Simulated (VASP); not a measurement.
**Relaxed cell of BaAs2Pd2: a test of cutoff and mesh**

How far does the relaxed cell of BaAs2Pd2 depend on cutoff and k mesh? The starting structure is a computed structure from the Materials Project. The first relaxation on each setting starts from this cell expanded by 3 % in volume.

Method: Kohn-Sham DFT with plane waves and PAW; PBEsol, in VASP 6.6.1.

### Step 1. Starting point

Symmetry: I4/mmm, No. 139, tetragonal system. The conventional cell has a = 4.531 Å, b = 4.531 Å, c = 10.696 Å, α = 90.00°, β = 90.00°, γ = 90.00°. Nearest to Ba lie 10 As at 3.50 to 3.94 Å and 8 Pd at 3.50 Å. Nearest to Pd lie 4 As at 2.59 Å and 4 Pd at 3.20 Å and 4 Ba at 3.50 Å. As has 4 Pd at 2.59 Å and 1 As at 2.82 Å and 5 Ba at 3.50 to 3.94 Å nearest. Farther neighbours are not listed.

As a file:

```cif
data_structure
_symmetry_space_group_name_H-M 'P 1'
_symmetry_Int_Tables_number 1
_cell_length_a 4.5310
_cell_length_b 4.5310
_cell_length_c 6.2343
_cell_angle_alpha 111.309
_cell_angle_beta 68.691
_cell_angle_gamma 90.000
_cell_volume 109.80
loop_
_atom_site_label
_atom_site_type_symbol
_atom_site_fract_x
_atom_site_fract_y
_atom_site_fract_z
_atom_site_occupancy
Ba1 Ba 0.00000 0.00000 0.00000 1
Pd2 Pd 0.75000 0.75000 0.50000 1
Pd3 Pd 0.25000 0.25000 0.50000 1
As4 As 0.36807 0.63193 0.26386 1
As5 As 0.63193 0.36807 0.73614 1
```

### Step 2. Reference relaxation

This run starts from the cell of an earlier relaxation, which isn't shown; the restart sets up the plane waves anew.

File INCAR:

```
SYSTEM = BaAs2Pd2
PREC = Accurate
ENCUT = 450
EDIFF = 1E-06
NELM = 100
ISMEAR = 1
SIGMA = 0.15
LREAL = .FALSE.
ALGO = Normal
GGA = PS
NBANDS = 26
LASPH = .TRUE.
LORBIT = 11
LWAVE = .FALSE.
LCHARG = .FALSE.
KPAR = 8
IBRION = 2
NSW = 50
ISIF = 3
EDIFFG = -0.006
```

File POSCAR:

```
BaAs2Pd2
1.0
    0.0000000000     -4.4493379943      0.0000000000
   -4.4493379943      0.0000000000      0.0000000000
    2.2246689972     -2.2246689972     -5.2384268159
Ba Pd As
1 2 2
Direct
    0.0000000000      0.0000000000      0.0000000000
    0.7500000000      0.7500000000      0.5000000000
    0.2500000000      0.2500000000      0.5000000000
    0.3691323249      0.6308676751      0.2617353502
    0.6308676751      0.3691323249      0.7382646498
```

File KPOINTS:

```
Automatic mesh
0
Gamma
8 8 8
0 0 0
```

Potentials, in the order of the species: Ba_sv, Pd and As (PBE family, release 64).

On the command line:

```
> mpirun -np 8 vasp_std
```

What it wrote:

```text
[banner, memory and clock lines left out]
running    8 mpi-ranks, on    1 nodes
 distrk:  each k-point on    1 cores,    8 groups
 distr:  one band on    1 cores,    1 groups

 POSCAR found type information on POSCAR BaPdAs
 POSCAR found :  3 types and       5 ions
|                                                                             |
|           W    W    AA    RRRRR   N    N  II  N    N   GGGG   !!!           |
|           W    W   A  A   R    R  NN   N  II  NN   N  G    G  !!!           |
|           W    W  A    A  R    R  N N  N  II  N N  N  G       !!!           |
|           W WW W  AAAAAA  RRRRR   N  N N  II  N  N N  G  GGG   !            |
|           WW  WW  A    A  R   R   N   NN  II  N   NN  G    G                |
|           W    W  A    A  R    R  N    N  II  N    N   GGGG   !!!           |
|                                                                             |
|     For optimal performance we recommend to set                             |
|       NCORE = 2 up to number-of-cores-per-socket                            |
|     NCORE specifies how many cores store one orbital (NPAR=cpu/NCORE).      |
|     This setting can greatly improve the performance of VASP for DFT.       |
|     The default, NCORE=1 might be grossly inefficient on modern             |
|     multi-core architectures or massively parallel machines. Do your        |
|     Unfortunately you need to use the default for GW and RPA                |
|     calculations (for HF NCORE is supported but not extensively tested      |
|     yet).                                                                   |
|                                                                             |

|                                                                             |
|               ----> ADVICE to this user running VASP <----                  |
|                                                                             |
|     You enforced a specific xc type in the INCAR file but a different       |
|     [... a line on the potential file left out ...]
|     I HOPE YOU KNOW WHAT YOU ARE DOING!                                     |
|                                                                             |

 LDA part: xc-table for (Slater+PW92), standard interpolation
 POSCAR, INCAR and KPOINTS ok, starting setup
 FFT: planning ... GRIDC
 FFT: planning ... GRID_SOFT
 FFT: planning ... GRID
 WAVECAR not read
 entering main loop
       N       E                     dE             d eps       ncg     rms          rms(c)
DAV:   1     0.211989891581E+03    0.21199E+03   -0.17348E+04  3068   0.126E+03
DAV:   2    -0.167537069511E+02   -0.22874E+03   -0.22236E+03  3542   0.261E+02
DAV:   3    -0.287095101679E+02   -0.11956E+02   -0.11772E+02  3986   0.571E+01
DAV:   4    -0.289348949823E+02   -0.22538E+00   -0.22464E+00  4130   0.754E+00
DAV:   5    -0.289400632232E+02   -0.51682E-02   -0.51664E-02  4250   0.922E-01    0.119E+01
DAV:   6    -0.284057749819E+02    0.53429E+00   -0.66626E+00  3630   0.185E+01    0.631E+00
DAV:   7    -0.281610358436E+02    0.24474E+00   -0.12325E+00  3542   0.928E+00    0.387E+00
DAV:   8    -0.281402487331E+02    0.20787E-01   -0.15665E-01  3674   0.182E+00    0.697E-01
DAV:   9    -0.281308391787E+02    0.94096E-02   -0.34408E-02  3444   0.143E+00    0.214E-01
DAV:  10    -0.281309424526E+02   -0.10327E-03   -0.50040E-03  3720   0.332E-01    0.876E-02
DAV:  11    -0.281309511099E+02   -0.86573E-05   -0.14712E-04  3746   0.631E-02    0.267E-02
DAV:  12    -0.281309438008E+02    0.73091E-05   -0.47316E-05  3608   0.520E-02    0.442E-03
DAV:  13    -0.281309444913E+02   -0.69048E-06   -0.37679E-06  3450   0.144E-02
   1 F= -.28130944E+02 E0= -.28130322E+02  d E =-.281309E+02
 curvature:   0.00 expect dE= 0.000E+00 dE for cont linesearch  0.000E+00
 trial: gam= 0.00000 g(F)=  0.219E-09 g(S)=  0.460E-05 ort = 0.000E+00 (trialstep = 0.100E+01)
 search vector abs. value=  0.460E-05
 reached required accuracy - stopping structural energy minimisation
```

Elapsed: 25 s, on 8 MPI ranks of AMD EPYC 7R43, shared host; peak memory 2.2 GiB; 3.1 min of CPU time.

The logs omit lines about the potential files and the build; timing stands in the text.

From OUTCAR (step 2):

```text
ion  position               nearest neighbor table
   1  0.000  0.000  0.000-   5 3.43   4 3.43   4 3.43   5 3.43   5 3.43   4 3.43   5 3.43   4 3.43
                             3 3.44   2 3.44   3 3.44   2 3.44   3 3.44   2 3.44   3 3.44   2 3.44
   2  0.750  0.750  0.500-   4 2.55   5 2.55   4 2.55   5 2.55   3 3.15   3 3.15   3 3.15   3 3.15
                             1 3.44   1 3.44   1 3.44   1 3.44
   3  0.250  0.250  0.500-   4 2.55   5 2.55   4 2.55   5 2.55   2 3.15   2 3.15   2 3.15   2 3.15
                             1 3.44   1 3.44   1 3.44   1 3.44
   4  0.369  0.631  0.262-   3 2.55   2 2.55   3 2.55   2 2.55   5 2.74   1 3.43   1 3.43   1 3.43
                             1 3.43
   5  0.631  0.369  0.738-   3 2.55   2 2.55   3 2.55   2 2.55   4 2.74   1 3.43   1 3.43   1 3.43
                             1 3.43

  LATTYP: Found a body centered tetragonal cell.
 ALAT       =     4.4493379943
 C/A-ratio  =     2.3546994284

 Subroutine GETGRP returns: Found 16 space group operations
 (whereof 16 operations were pure point group operations)

The static configuration has the point symmetry D_4h.

 Found     59 irreducible k-points:

   k-points           NKPTS =     59   k-points in BZ     NKDIM =     59   number of bands    NBANDS=     26

   dimension x,y,z NGX =    32 NGY =   32 NGZ =   42
   dimension x,y,z NGXF=    64 NGYF=   64 NGZF=   84

   ENCUT  =  450.0 eV  33.07 Ry    5.75 a.u.   7.70  7.70 10.57*2*pi/ulx,y,z

   NELECT =      40.0000    total number of electrons

 k-points in reciprocal lattice and weights: Automatic mesh
   0.00000000  0.00000000  0.00000000       0.002
   0.12500000  0.00000000  0.00000000       0.016
   0.25000000  0.00000000  0.00000000       0.016
   0.37500000  0.00000000  0.00000000       0.016
   0.50000000  0.00000000  0.00000000       0.008
   0.12500000  0.12500000  0.00000000       0.008
   0.25000000  0.12500000  0.00000000       0.031
   0.37500000  0.12500000  0.00000000       0.031
   0.50000000  0.12500000  0.00000000       0.031
[...]
-0.12500000  0.12500000  0.37500000       0.008
   0.00000000  0.00000000  0.50000000       0.002

 average (electrostatic) potential at core
       1 -32.8503       2 -74.2797       3 -74.2797       4 -48.4669       5 -48.4669

 E-fermi :   6.2429

 k-point     1 :       0.0000    0.0000    0.0000
  band No.  band energies     occupation
    ...
     15       3.9909      2.00000
     16       4.0692      2.00000
     17       4.6211      2.00000
     18       4.6211      2.00000
     19       4.8594      2.00000
     20       6.6984     -0.00015
     21       7.0574     -0.00000
     22       7.0574     -0.00000
     23       8.8390     -0.00000
     24       9.7193      0.00000
    ...

 k-point     2 :       0.1250    0.0000    0.0000
  band No.  band energies     occupation
    ...
     16       4.0711      2.00000
     17       4.2755      2.00000
     18       4.4145      2.00000
     19       5.2768      2.00000
     20       6.2289      1.15790
     21       6.8932     -0.00000
     22       7.5507     -0.00000
     23       9.2096     -0.00000
     24       9.9476      0.00000
     25      10.2568      0.00000
    ...

 k-point     3 :       0.2500    0.0000    0.0000
  band No.  band energies     occupation
    ...
     16       3.8708      2.00000
     17       3.8893      2.00000
     18       4.1860      2.00000
     19       5.7416      2.00002
     20       5.9486      2.01803
     21       6.7387     -0.00003
     22       8.2893     -0.00000
     23       9.0833     -0.00000
     24       9.6034      0.00000
     25      10.7763      0.00000
    ...

  Total       -0.0003713     -0.0003713     -0.0218267      0.0000000     -0.0000000      0.0000000
  in kB       -0.0057358     -0.0057358     -0.3372158      0.0000000     -0.0000000      0.0000000
  external PRESSURE =      -0.1162292 kB  Pullay stress =       0.0000000 kB

  energy-cutoff  :      450.00
  volume of cell :      103.70
      direct lattice vectors                 reciprocal lattice vectors
     0.000000000 -4.449337994  0.000000000     0.000000000 -0.224752537  0.095448503
    -4.449337994  0.000000000  0.000000000    -0.224752537  0.000000000 -0.095448503
     2.224668997 -2.224668997 -5.238426816     0.000000000  0.000000000 -0.190897007

 POSITION                                       TOTAL-FORCE (eV/Angst)
 -----------------------------------------------------------------------------------
      0.00000      0.00000      0.00000         0.000000     -0.000000      0.000000
     -2.22467     -4.44934     -2.61921         0.000000      0.000000     -0.000000
      0.00000     -2.22467     -2.61921        -0.000000     -0.000000      0.000000
     -2.22467     -2.22467     -1.37108         0.000000     -0.000000     -0.000048
      0.00000     -4.44934     -3.86735        -0.000000      0.000000      0.000048
 -----------------------------------------------------------------------------------
    total drift:                                0.000000      0.000000      0.000000

  FREE ENERGIE OF THE ION-ELECTRON SYSTEM (eV)
  ---------------------------------------------------
  free  energy   TOTEN  =       -28.1309444913 eV

  energy  without entropy=      -28.1290777829  energy(sigma->0) =      -28.13032226

 reached required accuracy - stopping structural energy minimisation

 total charge
# of ion       s       p       d       tot
------------------------------------------
    1        2.010   5.588   0.397   7.996
    2        0.451   0.466   8.609   9.525
    3        0.451   0.466   8.609   9.525
    4        1.233   1.431   0.064   2.727
    5        1.233   1.431   0.064   2.727
--------------------------------------------------
tot          5.378   9.380  17.742  32.500

[... 3 further parts left out ...]
```

CONTCAR:

```
BaAs2Pd2
   1.00000000000000
     0.0000000000000000   -4.4493379943000004    0.0000000000000000
    -4.4493379943000004    0.0000000000000000    0.0000000000000000
     2.2246689972000002   -2.2246689972000002   -5.2384268158999996
  Ba              Pd              As
     1     2     2
Direct
     0.0000000000000000    0.0000000000000000    0.0000000000000000
     0.7500000000000000    0.7500000000000000    0.5000000000000000
     0.2500000000000000    0.2500000000000000    0.5000000000000000
     0.3691323249000007    0.6308676750999993    0.2617353501999986
     0.6308676750999993    0.3691323249000007    0.7382646498000014
```

The PAW data sets were made with PBE, which is usual practice but a small mismatch for other functionals. The run keeps the 16 symmetry operations of its start, so it cannot find a distortion of lower symmetry.

The reference relaxation ends at 20.741 Å³ an atom.

### Step 3. Relaxation with a cutoff of 250 eV

Against step 2 the input has ENCUT = 250. This run starts from the cell of an earlier relaxation, which isn't shown; the restart sets up the plane waves anew.

Edit INCAR of step 2 so:

```diff
@@ -2,3 +2,3 @@
 PREC = Accurate
-ENCUT = 450
+ENCUT = 250
 EDIFF = 1E-06
```

File POSCAR:

```
BaAs2Pd2
1.0
    0.0000000000     -4.4453683644      0.0000000000
   -4.4453683644      0.0000000000      0.0000000000
    2.2226841822     -2.2226841822     -5.2290283484
Ba Pd As
1 2 2
Direct
    0.0000000000      0.0000000000      0.0000000000
    0.7500000000      0.7500000000      0.5000000000
    0.2500000000      0.2500000000      0.5000000000
    0.3694340740      0.6305659260      0.2611318520
    0.6305659260      0.3694340740      0.7388681480
```

KPOINTS is that of step 2.

On the command line:

```
> mpirun -np 8 vasp_std
```

What it wrote:

```text
[banner, memory and clock lines left out]
running    8 mpi-ranks, on    1 nodes
[...]
[... a notice as in an earlier step ...]

 [... a notice as in an earlier step ...]

 LDA part: xc-table for (Slater+PW92), standard interpolation
 POSCAR, INCAR and KPOINTS ok, starting setup
[...]
entering main loop
       N       E                     dE             d eps       ncg     rms          rms(c)
DAV:   1     0.137275454059E+03    0.13728E+03   -0.12097E+04  3076   0.774E+02
DAV:   2    -0.224370896196E+02   -0.15971E+03   -0.15577E+03  3756   0.201E+02
DAV:   3    -0.288432708536E+02   -0.64062E+01   -0.63519E+01  3950   0.398E+01
DAV:   4    -0.289511702820E+02   -0.10790E+00   -0.10775E+00  4154   0.497E+00
[...]
DAV:  11    -0.281389049009E+02   -0.35200E-05   -0.13431E-04  3756   0.568E-02    0.252E-02
DAV:  12    -0.281388989930E+02    0.59079E-05   -0.45924E-05  3602   0.494E-02    0.436E-03
DAV:  13    -0.281388996418E+02   -0.64878E-06   -0.38069E-06  3524   0.139E-02
   1 F= -.28138900E+02 E0= -.28138240E+02  d E =-.281389E+02
[... from here on, the cycles between the ionic steps are left out ...]
   2 F= -.28138827E+02 E0= -.28138248E+02  d E =0.726263E-04
   3 F= -.28140954E+02 E0= -.28140330E+02  d E =-.205462E-02
   4 F= -.28140952E+02 E0= -.28140328E+02  d E =-.205198E-02
   5 F= -.28141204E+02 E0= -.28140539E+02  d E =-.252553E-03
   6 F= -.28141468E+02 E0= -.28140719E+02  d E =-.516082E-03
   7 F= -.28141468E+02 E0= -.28140717E+02  d E =-.516695E-03
[...]
reached required accuracy - stopping structural energy minimisation
```

It took 37 s on 8 MPI ranks; peak memory 1.4 GiB.

From OUTCAR (step 3):

```text
  Total        0.0198942      0.0198942      0.0277320      0.0000000      0.0000000      0.0000000
  in kB        0.3114281      0.3114281      0.4341241      0.0000000      0.0000000      0.0000000
  external PRESSURE =       0.3523268 kB  Pullay stress =       0.0000000 kB

 POSITION                                       TOTAL-FORCE (eV/Angst)
 -----------------------------------------------------------------------------------
      2.21834     -2.21834     -5.19950         0.000000      0.000000      0.000000
     -2.21834     -4.43668     -2.59975         0.000000      0.000000      0.000000
      0.00000     -2.21834     -2.59975        -0.000000     -0.000000     -0.000000
     -2.21834     -2.21834     -1.34986        -0.000000      0.000000      0.005141
      0.00000     -4.43668     -3.84964         0.000000     -0.000000     -0.005141
 -----------------------------------------------------------------------------------
    total drift:                               -0.000000     -0.000000      0.000000

  FREE ENERGIE OF THE ION-ELECTRON SYSTEM (eV)
  ---------------------------------------------------
  free  energy   TOTEN  =       -28.1414683138 eV

  energy  without entropy=      -28.1392146357  energy(sigma->0) =      -28.14071709

[... 2 parts as in an earlier step ...]

[... 2 further parts left out ...]
[key lines of the parts left out:]
E-fermi :   6.3668
```

With a cutoff of 250 eV the cell ends at 20.470 Å³ an atom, -1.31 % from the reference.

### Step 4. Relaxation with a 4×4×4 mesh

Against step 2 the input has a 4×4×4 mesh. This run starts from the cell of an earlier relaxation, which isn't shown; the restart sets up the plane waves anew.

Edit INCAR of step 3 so:

```diff
@@ -2,3 +2,3 @@
 PREC = Accurate
-ENCUT = 250
+ENCUT = 450
 EDIFF = 1E-06
```

File POSCAR:

```
BaAs2Pd2
1.0
    0.0000000000     -4.4674405938      0.0000000000
   -4.4674405938      0.0000000000      0.0000000000
    2.2337202970     -2.2337202970     -5.1992956397
Ba Pd As
1 2 2
Direct
    0.0000000000      0.0000000000      0.0000000000
    0.7500000000      0.7500000000      0.5000000000
    0.2500000000      0.2500000000      0.5000000000
    0.3682476734      0.6317523266      0.2635046532
    0.6317523266      0.3682476734      0.7364953468
```

File KPOINTS:

```
Automatic mesh
0
Gamma
4 4 4
0 0 0
```

On the command line:

```
> mpirun -np 8 vasp_std
```

What it wrote:

```text
[... set-up lines as in an earlier step ...]
 entering main loop
       N       E                     dE             d eps       ncg     rms          rms(c)
DAV:   1     0.213460785515E+03    0.21346E+03   -0.17246E+04   676   0.126E+03
DAV:   2    -0.170423280505E+02   -0.23050E+03   -0.22408E+03   802   0.259E+02
DAV:   3    -0.286989731951E+02   -0.11657E+02   -0.11550E+02   902   0.576E+01
DAV:   4    -0.289391122825E+02   -0.24014E+00   -0.23978E+00   872   0.779E+00
[...]
DAV:  11    -0.281790918068E+02   -0.43503E-05   -0.12634E-04   840   0.571E-02    0.212E-02
DAV:  12    -0.281790886823E+02    0.31245E-05   -0.28919E-05   814   0.390E-02    0.373E-03
DAV:  13    -0.281790891262E+02   -0.44393E-06   -0.24958E-06   688   0.128E-02
   1 F= -.28179089E+02 E0= -.28181810E+02  d E =-.281791E+02
[...]
reached required accuracy - stopping structural energy minimisation
```

Elapsed: 9.4 s, on 8 MPI ranks; peak memory 1.6 GiB; 70 s of CPU time.

OUTCAR, selected parts (step 4):

```text
  Total       -0.0136661     -0.0136661     -0.0038668      0.0000000     -0.0000000      0.0000000
  in kB       -0.2110051     -0.2110051     -0.0597042      0.0000000     -0.0000000      0.0000000
  external PRESSURE =      -0.1605715 kB  Pullay stress =       0.0000000 kB

 POSITION                                       TOTAL-FORCE (eV/Angst)
 -----------------------------------------------------------------------------------
      0.00000      0.00000      0.00000         0.000000     -0.000000      0.000000
     -2.23372     -4.46744     -2.59965        -0.000000      0.000000     -0.000000
      0.00000     -2.23372     -2.59965        -0.000000     -0.000000      0.000000
     -2.23372     -2.23372     -1.37004        -0.000000      0.000000      0.005293
      0.00000     -4.46744     -3.82926         0.000000     -0.000000     -0.005293
 -----------------------------------------------------------------------------------
    total drift:                                0.000000      0.000000      0.000000

  FREE ENERGIE OF THE ION-ELECTRON SYSTEM (eV)
  ---------------------------------------------------
  free  energy   TOTEN  =       -28.1790891262 eV

  energy  without entropy=      -28.1872511074  energy(sigma->0) =      -28.18180979

[... 1 part as in an earlier step ...]

[... 3 further parts left out ...]
[key lines of the parts left out:]
E-fermi :   6.0822
```

With a 4×4×4 mesh the cell ends at 20.754 Å³ an atom, +0.06 % from the reference, a by +0.4 % and c by -0.7 %.

(Continued in part 2 of 2.)

[Lines on the potential files, build, host, timing and source positions are cut from VASP's logs without a mark.]

[Logs are printed without paths, hosts, clocks, repeated set-up lines and the standing remarks that a program may print on its own settings, such as how far it seeks lower states.]

[Hosts, paths, dates, database ids (printed as entryN), source tags and the programs' standing remarks are cut or masked in the printed files.]
